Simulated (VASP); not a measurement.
## PbS: pressure against volume, fitted and tested on a withheld row

System: PbS, 2 Pb and 2 S in the cell, space group Cmcm. From the study “PbS with SCAN: from relaxation to properties”.

Method: SCAN; plane waves and PAW (Pb_d, S) (VASP 6.6.1). Settings shared by all rows: PAW datasets (Pb_d, S), PAW release PBE 64, 6×5×6 k-mesh, ENCUT 400 eV, ISMEAR 0, SIGMA 0.05 eV. Spin-orbit coupling is left out, and with elements this heavy it would split and shift bands near the edges, and it can change the kind of a small gap. No search among competing phases was made, and a listed structure need not be the one stable at ambient conditions. All values are for a static lattice at zero temperature.

Each row is one run; the cell is scaled evenly and the fractional positions agree within 0.0002.

Computed values, one withheld:

| volume (Å³/atom) | pressure (GPa) |
| --- | --- |
| 24.732 | 4.012 |
| 25.258 | 2.527 |
| 25.784 | ? |
| 26.31 | -0.017 |
| 26.836 | -1.112 |
| 27.363 | -2.107 |
| 27.889 | -3.004 |

Fit the rows given and predict the pressure at volume = 25.784 Å³/atom.

**Law.** The bulk modulus is B = −dP/d ln V, and it changes with volume, so the pressure is fitted as a parabola in u = ln(V/26.31). In symbols, P = c0 + c1 u + c2 u², with pressure in GPa.

**Fit.** Least squares on 6 rows gives c0 = -0.016502, c1 = -57.8935 and c2 = 115.251.

| volume (Å³/atom) | u | computed | fit | computed − fit |
| --- | --- | --- | --- | --- |
| 24.732 | -0.061851 | 4.012 | 4.0052 | 0.0068 |
| 25.258 | -0.040806 | 2.527 | 2.5378 | -0.0108 |
| 26.31 | 0 | -0.017 | -0.0165 | -0.0005 |
| 26.836 | 0.019795 | -1.112 | -1.1174 | 0.0054 |
| 27.363 | 0.039243 | -2.107 | -2.1109 | 0.0039 |
| 27.889 | 0.058283 | -3.004 | -2.9992 | -0.0048 |

At V = 26.31, where u = 0, the slope gives B = −dP/d ln V = 57.9 GPa. The fit crosses zero pressure at u = -2.8e-4, V = 26.3 Å³/atom.

Shape and fractional positions are held, so this modulus can lie above that of a cell free to relax.

**Prediction.** At volume = 25.784 Å³/atom, u = -0.020195, so the law predicts 1.1997 GPa. The computed value is 1.190 GPa, 0.0097 below the prediction (0.8 % of it). The row lies between fitted rows, so this is an interpolation. The miss is 1.6 times the rms residual of the fit, 0.0062.

Wall times in the study that this comes from, which may hold more runs than are used here (VASP, SCF, SCAN, PbS, 4 atoms, k-mesh 6×5×6, cutoff 400 eV): 7 runs, 36 to 45 s each, on 4 MPI ranks of Intel Xeon 6975P-C (Granite Rapids), shared host.

[Hosts, paths, dates, database ids (printed as entryN), source tags and the programs' standing remarks are cut or masked in the printed files.]

[A measured line is paired with the nearest computed mode of its activity, which favours agreement.]

[In band tables of VASP the shares of atoms and orbitals are scaled to a sum of 1 inside the atoms' spheres.]
